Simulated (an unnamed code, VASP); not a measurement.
# Cross-check of SbAs between VASP and the unnamed code

One calculation is typed for both programs; each brings its own data sets. How far apart do they land? The cell is taken from a series of runs on this material, whose earlier steps may have relaxed, scaled, displaced or heated it; both programs get it as it stands.

Program: the unnamed code. Level of theory: plane waves, with VASP 6.6.1 beside it; RPBE. Results are calculated unless marked as measured.

## 1. Set-up

The structure is trigonal, space group R3m (No. 160). The conventional cell has a = 4.113 Å, b = 4.113 Å, c = 11.626 Å, α = 90.00°, β = 90.00°, γ = 120.00°. Nearest to Sb lie 3 As at 2.76 Å. Nearest to As lie 3 Sb at 2.76 Å. Farther neighbours are not listed.

## 2. VASP: relaxation of cell and atoms, RPBE

The relaxed volume is the usual yardstick between codes: in a stiff, nearly cubic crystal its relative difference is about their pressure difference at one cell divided by the bulk modulus.

Lines of VASP's logs that name or quote its potential files are left out.

INCAR reads:

```
SYSTEM = SbAs
PREC = Accurate
ENCUT = 500
EDIFF = 1E-07
NELM = 120
ISMEAR = 1
SIGMA = 0.2
LREAL = .FALSE.
ALGO = Normal
GGA = RP
NBANDS = 11
LORBIT = 11
LWAVE = .FALSE.
LCHARG = .FALSE.
ISIF = 3
IBRION = 2
NSW = 80
EDIFFG = -0.005
LASPH = .TRUE.
GGA_COMPAT = .FALSE.
NELMIN = 4
KPAR = 2
```

POSCAR reads:

```
SbAs
1.0
    2.0563760000      1.1872490000      3.8754330000
   -2.0563760000      1.1872490000      3.8754330000
    0.0000000000     -2.3744990000      3.8754330000
Sb As
1 1
Direct
    0.2272344252      0.2272344252      0.2272343295
    0.7727637369      0.7727637369      0.7727634114
```

KPOINTS reads:

```
Automatic mesh
0
Gamma
15 15 15
0 0 0
```

Potentials, in the order of the species: Sb and As (PBE family, release 64).

Run with:

```sh
$ mpirun -np 2 vasp_std
```

Numbers of over 12 decimals in the logs are rounded to 6 here.

The log of the run:

```text
[banner, memory and clock lines left out]
running    2 mpi-ranks, on    1 nodes
 distrk:  each k-point on    1 cores,    2 groups
 distr:  one band on    1 cores,    1 groups

 POSCAR found type information on POSCAR SbAs
 POSCAR found :  2 types and       2 ions
|                                                                             |
|               ----> ADVICE to this user running VASP <----                  |
|                                                                             |
|     You enforced a specific xc type in the INCAR file but a different       |
|     [... a line on the potential file left out ...]
|     I HOPE YOU KNOW WHAT YOU ARE DOING!                                     |
|                                                                             |

 LDA part: xc-table for (Slater+PW92), standard interpolation
 POSCAR, INCAR and KPOINTS ok, starting setup
 FFT: planning ... GRIDC
 FFT: planning ... GRID_SOFT
 FFT: planning ... GRID
 WAVECAR not read
 entering main loop
       N       E                     dE             d eps       ncg     rms          rms(c)
DAV:   1     0.337385488166E+02    0.33739E+02   -0.37274E+03  7568   0.702E+02
DAV:   2    -0.619117642092E+01   -0.39930E+02   -0.38547E+02 10269   0.111E+02
DAV:   3    -0.814475549829E+01   -0.19536E+01   -0.19409E+01  9340   0.278E+01
DAV:   4    -0.816109879013E+01   -0.16343E-01   -0.16341E-01  8583   0.297E+00
DAV:   5    -0.816125775960E+01   -0.15897E-03   -0.15897E-03  9051   0.320E-01    0.300E+00
DAV:   6    -0.810393547447E+01    0.57322E-01   -0.29039E-01  8054   0.181E+00    0.185E+00
DAV:   7    -0.810648793586E+01   -0.25525E-02   -0.30608E-02  8981   0.968E-01    0.703E-01
DAV:   8    -0.810754591964E+01   -0.10580E-02   -0.43995E-03  8444   0.369E-01    0.954E-02
DAV:   9    -0.810782715282E+01   -0.28123E-03   -0.77639E-04  8806   0.172E-01    0.607E-02
DAV:  10    -0.810788800502E+01   -0.60852E-04   -0.94862E-05  8500   0.611E-02    0.163E-02
DAV:  11    -0.810790642573E+01   -0.18421E-04   -0.45138E-05  8525   0.353E-02    0.443E-03
DAV:  12    -0.810790803527E+01   -0.16095E-05   -0.37677E-06  8854   0.128E-02    0.257E-03
DAV:  13    -0.810790822593E+01   -0.19067E-06   -0.41712E-07  8558   0.426E-03    0.179E-03
DAV:  14    -0.810790849250E+01   -0.26657E-06   -0.49309E-08  5391   0.113E-03    0.358E-04
DAV:  15    -0.810790855560E+01   -0.63092E-07   -0.53700E-09  4159   0.536E-04
   1 F= -.81079086E+01 E0= -.81079866E+01  d E =-.810791E+01
[... from here on, the cycles between the ionic steps are left out ...]
   2 F= -.81079598E+01 E0= -.81080429E+01  d E =-.512069E-04
   3 F= -.81079598E+01 E0= -.81080429E+01  d E =-.512913E-04
   4 F= -.81079984E+01 E0= -.81080827E+01  d E =-.385918E-04
   5 F= -.81080093E+01 E0= -.81080946E+01  d E =-.494830E-04
   6 F= -.81080060E+01 E0= -.81080935E+01  d E =-.461744E-04
   7 F= -.81080143E+01 E0= -.81081004E+01  d E =-.544765E-04
   8 F= -.81080481E+01 E0= -.81081414E+01  d E =-.337311E-04
 ZBRENT: can't locate minimum, use default step
 trial-energy change:   -0.000034  1 .order   -0.000034   -0.000037   -0.000031
 step:   5.1988(harm=  7.9858)  dis= 0.00262  next Energy=    -8.108127 (dE=-0.113E-03)
 bond charge predicted
       N       E                     dE             d eps       ncg     rms          rms(c)
DAV:   1    -0.810827502454E+01   -0.22693E-03   -0.21750E-02  8435   0.751E-01    0.673E-02
DAV:   2    -0.810817753502E+01    0.97490E-04   -0.83437E-04  8192   0.182E-01    0.398E-02
DAV:   3    -0.810810885808E+01    0.68677E-04   -0.23878E-04  8710   0.771E-02    0.879E-03
DAV:   4    -0.810811008626E+01   -0.12282E-05   -0.15627E-05  8417   0.246E-02    0.745E-03
DAV:   5    -0.810810992349E+01    0.16277E-06   -0.13590E-06  8690   0.728E-03    0.253E-03
DAV:   6    -0.810810981832E+01    0.10517E-06   -0.19530E-07  7696   0.265E-03    0.686E-04
DAV:   7    -0.810810975984E+01    0.58484E-07   -0.36117E-08  5050   0.126E-03
   9 F= -.81081098E+01 E0= -.81082263E+01  d E =-.954365E-04
 curvature:  -6.26 expect dE=-0.165E-04 dE for cont linesearch -0.796E-05
 trial: gam=-0.19807 g(F)=  0.238E-06 g(S)=  0.240E-05 ort = 0.827E-05 (trialstep = 0.208E+01)
 search vector abs. value=  0.147E-05
 reached required accuracy - stopping structural energy minimisation
```

Hardware: 2 MPI ranks of Intel Xeon Platinum 8559C (Emerald Rapids), shared host.

From OUTCAR (step 2):

```text
ion  position               nearest neighbor table
   1  0.227  0.227  0.227-   2 2.76   2 2.76   2 2.76
   2  0.773  0.773  0.773-   1 2.76   1 2.76   1 2.76

  LATTYP: Found a trigonal (rhomboedric) cell.
 ALAT       =     4.5450218238
 COS(alpha) =     0.5905855907

 Subroutine GETGRP returns: Found  6 space group operations
 (whereof  6 operations were pure point group operations)

The static configuration has the point symmetry C_3v.

 Found    344 irreducible k-points:

   k-points           NKPTS =    344   k-points in BZ     NKDIM =    344   number of bands    NBANDS=     11

   dimension x,y,z NGX =    36 NGY =   36 NGZ =   36
   dimension x,y,z NGXF=    72 NGYF=   72 NGZF=   72

   ENCUT  =  500.0 eV  36.75 Ry    6.06 a.u.   8.29  8.29  8.29*2*pi/ulx,y,z

   NELECT =      10.0000    total number of electrons

 k-points in reciprocal lattice and weights: Automatic mesh
   0.00000000  0.00000000  0.00000000       0.000
   0.06666667  0.00000000  0.00000000       0.002
   0.13333333  0.00000000  0.00000000       0.002
   0.20000000  0.00000000  0.00000000       0.002
   0.26666667  0.00000000  0.00000000       0.002
   0.33333333 -0.00000000 -0.00000000       0.002
   0.40000000  0.00000000  0.00000000       0.002
   0.46666667  0.00000000  0.00000000       0.002
   0.06666667  0.06666667  0.00000000       0.002
[...]
0.46666667  0.46666667  0.46666667       0.001
  -0.46666667  0.46666667  0.46666667       0.002

 average (electrostatic) potential at core
       1 -87.7813       2 -49.5906

 E-fermi :   5.6703

 k-point     1 :       0.0000    0.0000    0.0000
  band No.  band energies     occupation
      1      -7.5509      2.00000
      2      -0.1392      2.00000
      3       3.4543      2.00000
      4       3.9361      2.00000
      5       3.9361      2.00000
      6       7.3237     -0.00000
      7       8.3145     -0.00000
      8       8.3145     -0.00000
      9      11.8147      0.00000
     10      11.8147      0.00000
    ...

 k-point     2 :       0.0667    0.0000    0.0000
  band No.  band energies     occupation
      1      -7.5027      2.00000
      2      -0.2858      2.00000
      3       3.4863      2.00000
      4       3.8953      2.00000
      5       3.9037      2.00000
      6       7.4023     -0.00000
      7       8.1755     -0.00000
      8       8.2612     -0.00000
      9      11.4372      0.00000
     10      11.7517      0.00000
    ...

 k-point     3 :       0.1333    0.0000    0.0000
  band No.  band energies     occupation
      1      -7.3588      2.00000
      2      -0.6927      2.00000
      3       3.4830      2.00000
      4       3.8164      2.00000
      5       3.9066      2.00000
      6       7.4315     -0.00000
      7       7.9029     -0.00000
      8       8.0929     -0.00000
      9      10.9601      0.00000
     10      11.4784      0.00000
    ...

  Total        0.0037241      0.0037241     -0.0084617      0.0000000      0.0000000      0.0000000
  in kB        0.1056526      0.1056526     -0.2400558      0.0000000      0.0000000      0.0000000
  external PRESSURE =      -0.0095836 kB  Pullay stress =       0.0000000 kB

  energy-cutoff  :      500.00
  volume of cell :       56.48
      direct lattice vectors                 reciprocal lattice vectors
     2.057737338  1.188034971  3.850231829     0.242985337  0.140287638  0.086574886
    -2.057737338  1.188034971  3.850231829    -0.242985337  0.140287638  0.086574886
     0.000000000 -2.376070936  3.850231827     0.000000000 -0.280575276  0.086574849

 POSITION                                       TOTAL-FORCE (eV/Angst)
 -----------------------------------------------------------------------------------
      0.00000      0.00000      2.63126        -0.000000      0.000000     -0.001572
      0.00000      0.00000      8.91942         0.000000     -0.000000      0.001572
 -----------------------------------------------------------------------------------
    total drift:                                0.000000     -0.000198     -0.000008

  FREE ENERGIE OF THE ION-ELECTRON SYSTEM (eV)
  ---------------------------------------------------
  free  energy   TOTEN  =        -8.1081097598 eV

  energy  without entropy=       -8.1084594720  energy(sigma->0) =       -8.10822633

 reached required accuracy - stopping structural energy minimisation

 total charge
# of ion       s       p       d       tot
------------------------------------------
    1        1.226   1.080   0.036   2.342
    2        1.289   1.360   0.030   2.679
--------------------------------------------------
tot          2.515   2.440   0.066   5.021

[... 3 further parts left out ...]
```

CONTCAR:

```
SbAs
   1.00000000000000
     2.0577373381057988    1.1880349710607447    3.8502318289662507
    -2.0577373381057988    1.1880349710607447    3.8502318289662507
     0.0000000000000000   -2.3760709362750538    3.8502318269734612
  Sb              As
     1     1
Direct
     0.2278007696981763    0.2278007696981763    0.2278006739982039
     0.7721973924018296    0.7721973924018296    0.7721970669017958
```

The run keeps the 6 symmetry operations of its start, so it cannot find a distortion of lower symmetry.

## 3. The unnamed code: relaxation of cell and atoms, RPBE

The unnamed code runs on its default PAW (the set named soft_2) files.

The same cell, functional, mesh and smearing now go to the unnamed code, which takes its cutoff from its data sets.

input.yaml reads:

```yaml
crystal:
  lattice:
    - [2.0563763202, 1.1872494221, 3.8754330517]
    - [-2.0563763202, 1.1872494221, 3.8754330517]
    - [0.0, -2.3744988441, 3.8754330517]
  atoms:
    - { symbol: Sb, position: [0.2272343499, 0.2272343499, 0.2272343499] }
    - { symbol: As, position: [0.7727636501, 0.7727636501, 0.7727636501] }
kpoints:
  mp_grid: { grid: [15, 15, 15] }
hamiltonian:
  xc: rpbe
scf:
  occupations: { method: methfessel_paxton, width: 0.2 }
output:
  forces: true
  stress: true
  eigenvalues: true
relax:
  adjacent_minimum: "off"
  f_tol: 0.001
  max_steps: 60
  cell: { stress_tol: 0.01 }
```

Run with:

```sh
$ dft run input.yaml --threads 8 --pin off --max-ram 14336MiB --backend cpu --events-out ev --progress --plain --runs-dir out
```

The log of the run:

```text
Engine: dft, x86_64-unknown-linux-gnu
Pseudopotentials: kind: paw
Pseudopotential: Sb, paw, valence charge 15, recommended cutoff 420 eV (normal), Sb.paw
Pseudopotential: As, paw, valence charge 15, recommended cutoff 420 eV (normal), As.paw
Functional definition: RPBE
  parameter kappa = 0.804
  parameter beta = 0.066725
  exchange = rpbe_x(kappa = kappa, mu = beta*pi^2/3)
  correlation = pbe_c(beta = beta)
Crystal: 2 atoms, lattice volume = 56.770 Å³
Basis set: ecut = 420 eV, 1117 PW (Γ), exchange–correlation on 64×64×64 points (8 copies of the dense FFT grid, shifted against one another)
Bands: 19, of which v1, the nominal top of the filled ones, is band 15 counted from 1 (14 counted from 0)
Symmetry: 6 space group operations
Space group: R3m (ITA 160), of the structure as read, at distance tolerance 3.8e-5 Å
k-points: 344 of 3375 (time reversal used)
Non-local potential: Sb, projectors of the file, l = 0: 2, l = 1: 2, l = 2: 2, l = 3: 2
Non-local potential: As, projectors of the file, l = 0: 2, l = 1: 2, l = 2: 3, l = 3: 1
PAW form: soft (Blöchl's): semilocal exchange-correlation on the pseudo side does not see the compensation charge
PAW frozen core: Sb, regenerated for the run's functional, and the local potential with it (the file was generated under x = pbe(κ = 0.804, μ = 0.219515), c = pbe(β = 0.066725))
PAW frozen core: As, regenerated for the run's functional, and the local potential with it (the file was generated under x = pbe(κ = 0.804, μ = 0.219515), c = pbe(β = 0.066725))
PAW one-centre angular grid: Sb, 590 points (default); XC on 64 Gauss nodes
PAW one-centre angular grid: As, 590 points (default); XC on 64 Gauss nodes
Initial density: superposition of atomic densities (neutral atoms: chi_scale 0, normalization atom), corrected by the library's trained network
Initial wavefunctions: pseudopotential atomic-orbital guess
Functional: x = rpbe, c = pbe(β = 0.066725)
SCF iter   1: F=—  HF=-11355.185449 eV  |F-HF|=—  |Δ(HF+E_count)|=         —  Δρ=2.85e-3  dr2=3.41e-3  ethr=1.77e-3  ⟨swp⟩=5.2  Hψ=30948  notcnv=0
preconditioner: auto → Kerker (q_TF=auto, 2.453 Å⁻¹)  [metal: Δε(μ)=0.076 eV  Ē_g=8.974 eV  σ=0.200 eV  W_gap=0.31  n_scr=14 (ndim 8)  ℏωp=15.6 eV  f_vac=0.010  D(μ)=0.27/eV (n_scr^D=0)]
SCF iter   2: F=—  HF=-11355.184331 eV  |F-HF|=—  |Δ(HF+E_count)|=   1.12e-3  S|Δr|=    0.00e0  Δρ=1.33e-3  dr2=7.89e-4  ethr=1.14e-5  ⟨swp⟩=2.0  Hψ=13232  notcnv=0
SCF iter   3: F=—  HF=-11355.184561 eV  |F-HF|=—  |Δ(HF+E_count)|=   2.29e-4  S|Δr|=    0.00e0  Δρ=5.11e-4  dr2=1.24e-4  ethr=2.63e-6  ⟨swp⟩=3.0  Hψ=11738  notcnv=0
SCF iter   4: F=—  HF=-11355.184632 eV  |F-HF|=—  |Δ(HF+E_count)|=   7.10e-5  S|Δr|=    0.00e0  Δρ=1.80e-4  dr2=2.42e-5  ethr=4.14e-7  ⟨swp⟩=2.0  Hψ=11703  notcnv=0
SCF iter   5: F=—  HF=-11355.184651 eV  |F-HF|=—  |Δ(HF+E_count)|=   1.95e-5  S|Δr|=    0.00e0  Δρ=8.26e-5  dr2=6.76e-6  ethr=8.06e-8  ⟨swp⟩=3.0  Hψ=11959  notcnv=0
SCF iter   6: F=—  HF=-11355.184658 eV  |F-HF|=—  |Δ(HF+E_count)|=   6.67e-6  S|Δr|=    0.00e0  Δρ=2.75e-5  dr2=7.77e-7  ethr=2.25e-8  ⟨swp⟩=2.0  Hψ=8292  notcnv=0
SCF iter   7: F=-11355.184659 eV  HF=-11355.184659 eV  |F-HF|=2.00e-8  |Δ(HF+E_count)|=   1.13e-6  S|Δr|=    0.00e0  Δρ=1.04e-5  dr2=6.27e-8  ethr=3.33e-10  ⟨swp⟩=3.7  Hψ=27690  notcnv=0
SCF 1 converged in 7 iterations: F = -11355.184659 eV  dr2 = 6.27e-8
  greatest PAW one-centre occupation: 0.999 electrons in one spin orbital (limit 2), on the As atom at site 1 (counted from 0), in its partial waves of l = 2
relax step   1: F+E_penalty+E_count = -11355.18465911 eV  Δ(F+E_penalty+E_count) = +0.000e0 eV  max|allowed force component| = 7.520e-4 eV/Å  Δτ_max = 0.0000 Å  P = +0.001 GPa  Ω = 56.770 Å³  (7 SCF iters, dr2 threshold 1.00e-7 eV, accepted)
[...]
relax step   3: F+E_penalty+E_count = -11355.18464958 eV  Δ(F+E_penalty+E_count) = +9.397e-6 eV  max|allowed force component| = 4.841e-3 eV/Å  Δτ_max = 0.0006 Å  P = -0.009 GPa  Ω = 56.842 Å³  energy of the carried Pulay correction = -1.156e-5 eV  (6 SCF iters, dr2 threshold 4.17e-10 eV, accepted)
[...]
relax step   4: F+E_penalty+E_count = -11355.18465182 eV  Δ(F+E_penalty+E_count) = -2.243e-6 eV  max|allowed force component| = 2.055e-3 eV/Å  Δτ_max = 0.0005 Å  P = +0.004 GPa  Ω = 56.841 Å³  energy of the carried Pulay correction = -1.128e-5 eV  (5 SCF iters, dr2 threshold 1.46e-9 eV, accepted)
[...]
relax step   5: F+E_penalty+E_count = -11355.18465372 eV  Δ(F+E_penalty+E_count) = -1.902e-6 eV  max|allowed force component| = 4.238e-5 eV/Å  Δτ_max = 0.0003 Å  P = +0.001 GPa  Ω = 56.831 Å³  energy of the carried Pulay correction = -9.826e-6 eV  (5 SCF iters, dr2 threshold 2.64e-10 eV, accepted)
[...]
relax step   6: F+E_penalty+E_count = -11355.18466495 eV  Δ(F+E_penalty+E_count) = -1.123e-5 eV  max|allowed force component| = 4.019e-5 eV/Å  Δτ_max = 0.0000 Å  P = +0.000 GPa  Ω = 56.831 Å³  stress off target by 8.96e-4 GPa  SCF on the basis re-selected at this cell (its energy is not comparable with the rows above)  (6 SCF iters)
basis re-selected at this cell: Δ(F+E_penalty+E_count) = -1.123e-5 eV, ΔP = -0.000 GPa vs the last step (what re-selecting the basis moved, of the pressure what is left beyond the Pulay correction that the steps carried, after the strain that the cell walked since its last selection, with what the two solves' SCF thresholds leave and, on support functions, any second-order correction that the steps lacked; it is no m [...]
SCF converged after 6 iterations
Stability not checked: this state was not tested for a lower state beside it, because cold or Methfessel-Paxton smearing, or corrected tetrahedra, fill the levels in a way that the test cannot read (fill_not_monotonic; see scf.lower_state_search)
Free energy (F): -11355.184665 eV
Harris-Foulkes:  -11355.184665 eV  (|F-HF|=1.82e-12)
Internal energy: -11355.184894 eV  (E = F + TS)
E sigma→0 (E₀):  -11355.184722 eV
Entropy (-TS):   0.000229 eV (0.114 meV/atom)
Fermi energy:    9.125375 eV
Step filling:    the computed levels leave a gap of 0.0193 eV = 0.1 smearing widths at the electron count; against every level under it full and every level over it empty, smearing changes F+E_penalty+E_count by +0.036 meV and its σ→0 estimate by -0.021 meV
--- Per-component energies (eV) ---
  E_band       = -437.214789
  E_kinetic    = 307.071147
  E_local      = -3475.740723  (includes V_loc(G=0)·N_el)
  E_nonlocal   = -310.992875
  E_hartree    = 1737.312791
  E_xc         = -216.911392
  E_vxc        = -173.753607  (∫ρ·V_xc dr)
  E_paw        = -6423.692845  (= ΣΔE_a)
  E_vpaw       = -258.424338  (= ΣTr[D̂ρ^β])
  E_aug_tail   = 0.000006  (compensation charges beyond the density's cutoff)
  E_ewald      = -2971.987026
  E_core_change = -0.243976  (= ΣΔE_core)
  E_smearing   = 0.000229  (= −TS)
  E_closure    = 0.000000  (closes the sum)
  Σ components = -11355.184665   (vs F -11355.184665, Δ=0.00e0)
--- Forces (eV/Å), atoms counted from 1 ---
  atom   1  Sb     0.00000000     0.00000000     0.00004019
  atom   2  As     0.00000000    -0.00000000    -0.00004019
  max |Σ_I F_I| component: 6.19e-9 eV/Å
--- Stress (GPa, compression-positive) ---
        0.000896       0.000000      -0.000000
        0.000000       0.000896      -0.000000
       -0.000000      -0.000000      -0.000410
  P = ⅓ Tr σ = 0.0005 GPa (0.005 kbar)
--- Band table (eV; the first three rows and the last of 344) ---
  k-point 0: bands = [... 11 lower, 3.2567, 6.8822, 7.3959, 7.3959, 10.7265, 11.7340, 11.7340, 15.3800]
  k-point 1: bands = [... 11 lower, 3.1167, 6.9153, 7.3413, 7.3612, 10.8162, 11.5948, 11.6872, 14.9713]
  k-point 2: bands = [... 11 lower, 2.7250, 6.9111, 7.2679, 7.3284, 10.8566, 11.3364, 11.5355, 14.4678]
  k-point 343: bands = [... 11 lower, 0.2888, 6.9440, 7.5324, 9.0081, 9.6286, 10.1585, 11.1456, 15.9981]
--- Relaxed structure (5 steps of the walk, 5 accepted, 1 SCFs on fresh bases) ---
  F+E_penalty+E_count = -11355.18466495 eV   max|allowed force component| = 4.019e-5 eV/Å   (the final SCF, on the basis selected at the relaxed cell)
  cell:  # Å, volume = 56.8313 Å³
    - [2.055770, 1.186899, 3.881935]
    - [-2.055770, 1.186899, 3.881935]
    - [0, -2.373799, 3.881935]
  atoms:
    - { symbol: Sb, position: [0.227150, 0.227150, 0.227150] }
    - { symbol: As, position: [0.772848, 0.772848, 0.772848] }
```

The job ended after 26 s (8 threads of Intel Xeon Platinum 8259CL at 2.50GHz (Skylake/Cascade Lake), shared host; peak memory 0.85 GiB).

Reading the cycles: dr2 is the Hartree energy of the density residual (eV), the measure of convergence; HF is the Harris–Foulkes estimate of the energy, which meets the free energy F at convergence.

## 4. Side by side

Known differences besides the potentials themselves: the data sets hold 30 valence electrons in the unnamed code (on its default PAW (the set named soft_2) files) and 10 in VASP; the cutoff is 420 eV in the unnamed code and 500 eV in VASP; the unnamed code makes its cores anew for this functional, VASP keeps those of its PBE data sets; the unnamed code adds a Pulay correction to the stress that steers its cell, VASP none. Total energies have different zeros and are not compared.

Compared:

| quantity | unnamed code | VASP | difference |
| --- | --- | --- | --- |
| volume (Å³) | 56.83 | 56.48 | +0.63 % |
| edge a after relaxation, in the typed setting (Å) | 4.550 | 4.524 | +0.57 % |

## 5. Summary of results

| Property | Result |
| --- | --- |
| difference in volume (relaxation of cell and atoms, RPBE) | 0.63 % |

What this shows: The difference in volume is 0.63 % (relaxation of cell and atoms, RPBE), within the 1.2 % picked in this series as the mark of a large difference, as far as the stopping tolerances let one tell. The data sets hold unlike numbers of valence electrons (30 in the unnamed code and 10 in VASP), so part of the differences may come from the potentials. 1 further pair of this series is not shown here. Such differences can come from data sets, numerical settings and the points named under the comparisons, not from the functional's error against experiment.

[Lines on the potential files, build, host, timing and source positions are cut from VASP's logs without a mark.]

[Logs are printed without paths, hosts, clocks, repeated set-up lines and the standing remarks that a program may print on its own settings, such as how far it seeks lower states.]

[Hosts, paths, dates, database ids (printed as entryN), source tags and the programs' standing remarks are cut or masked in the printed files.]

[VASP runs that did not converge can be left out without a line of their own.]
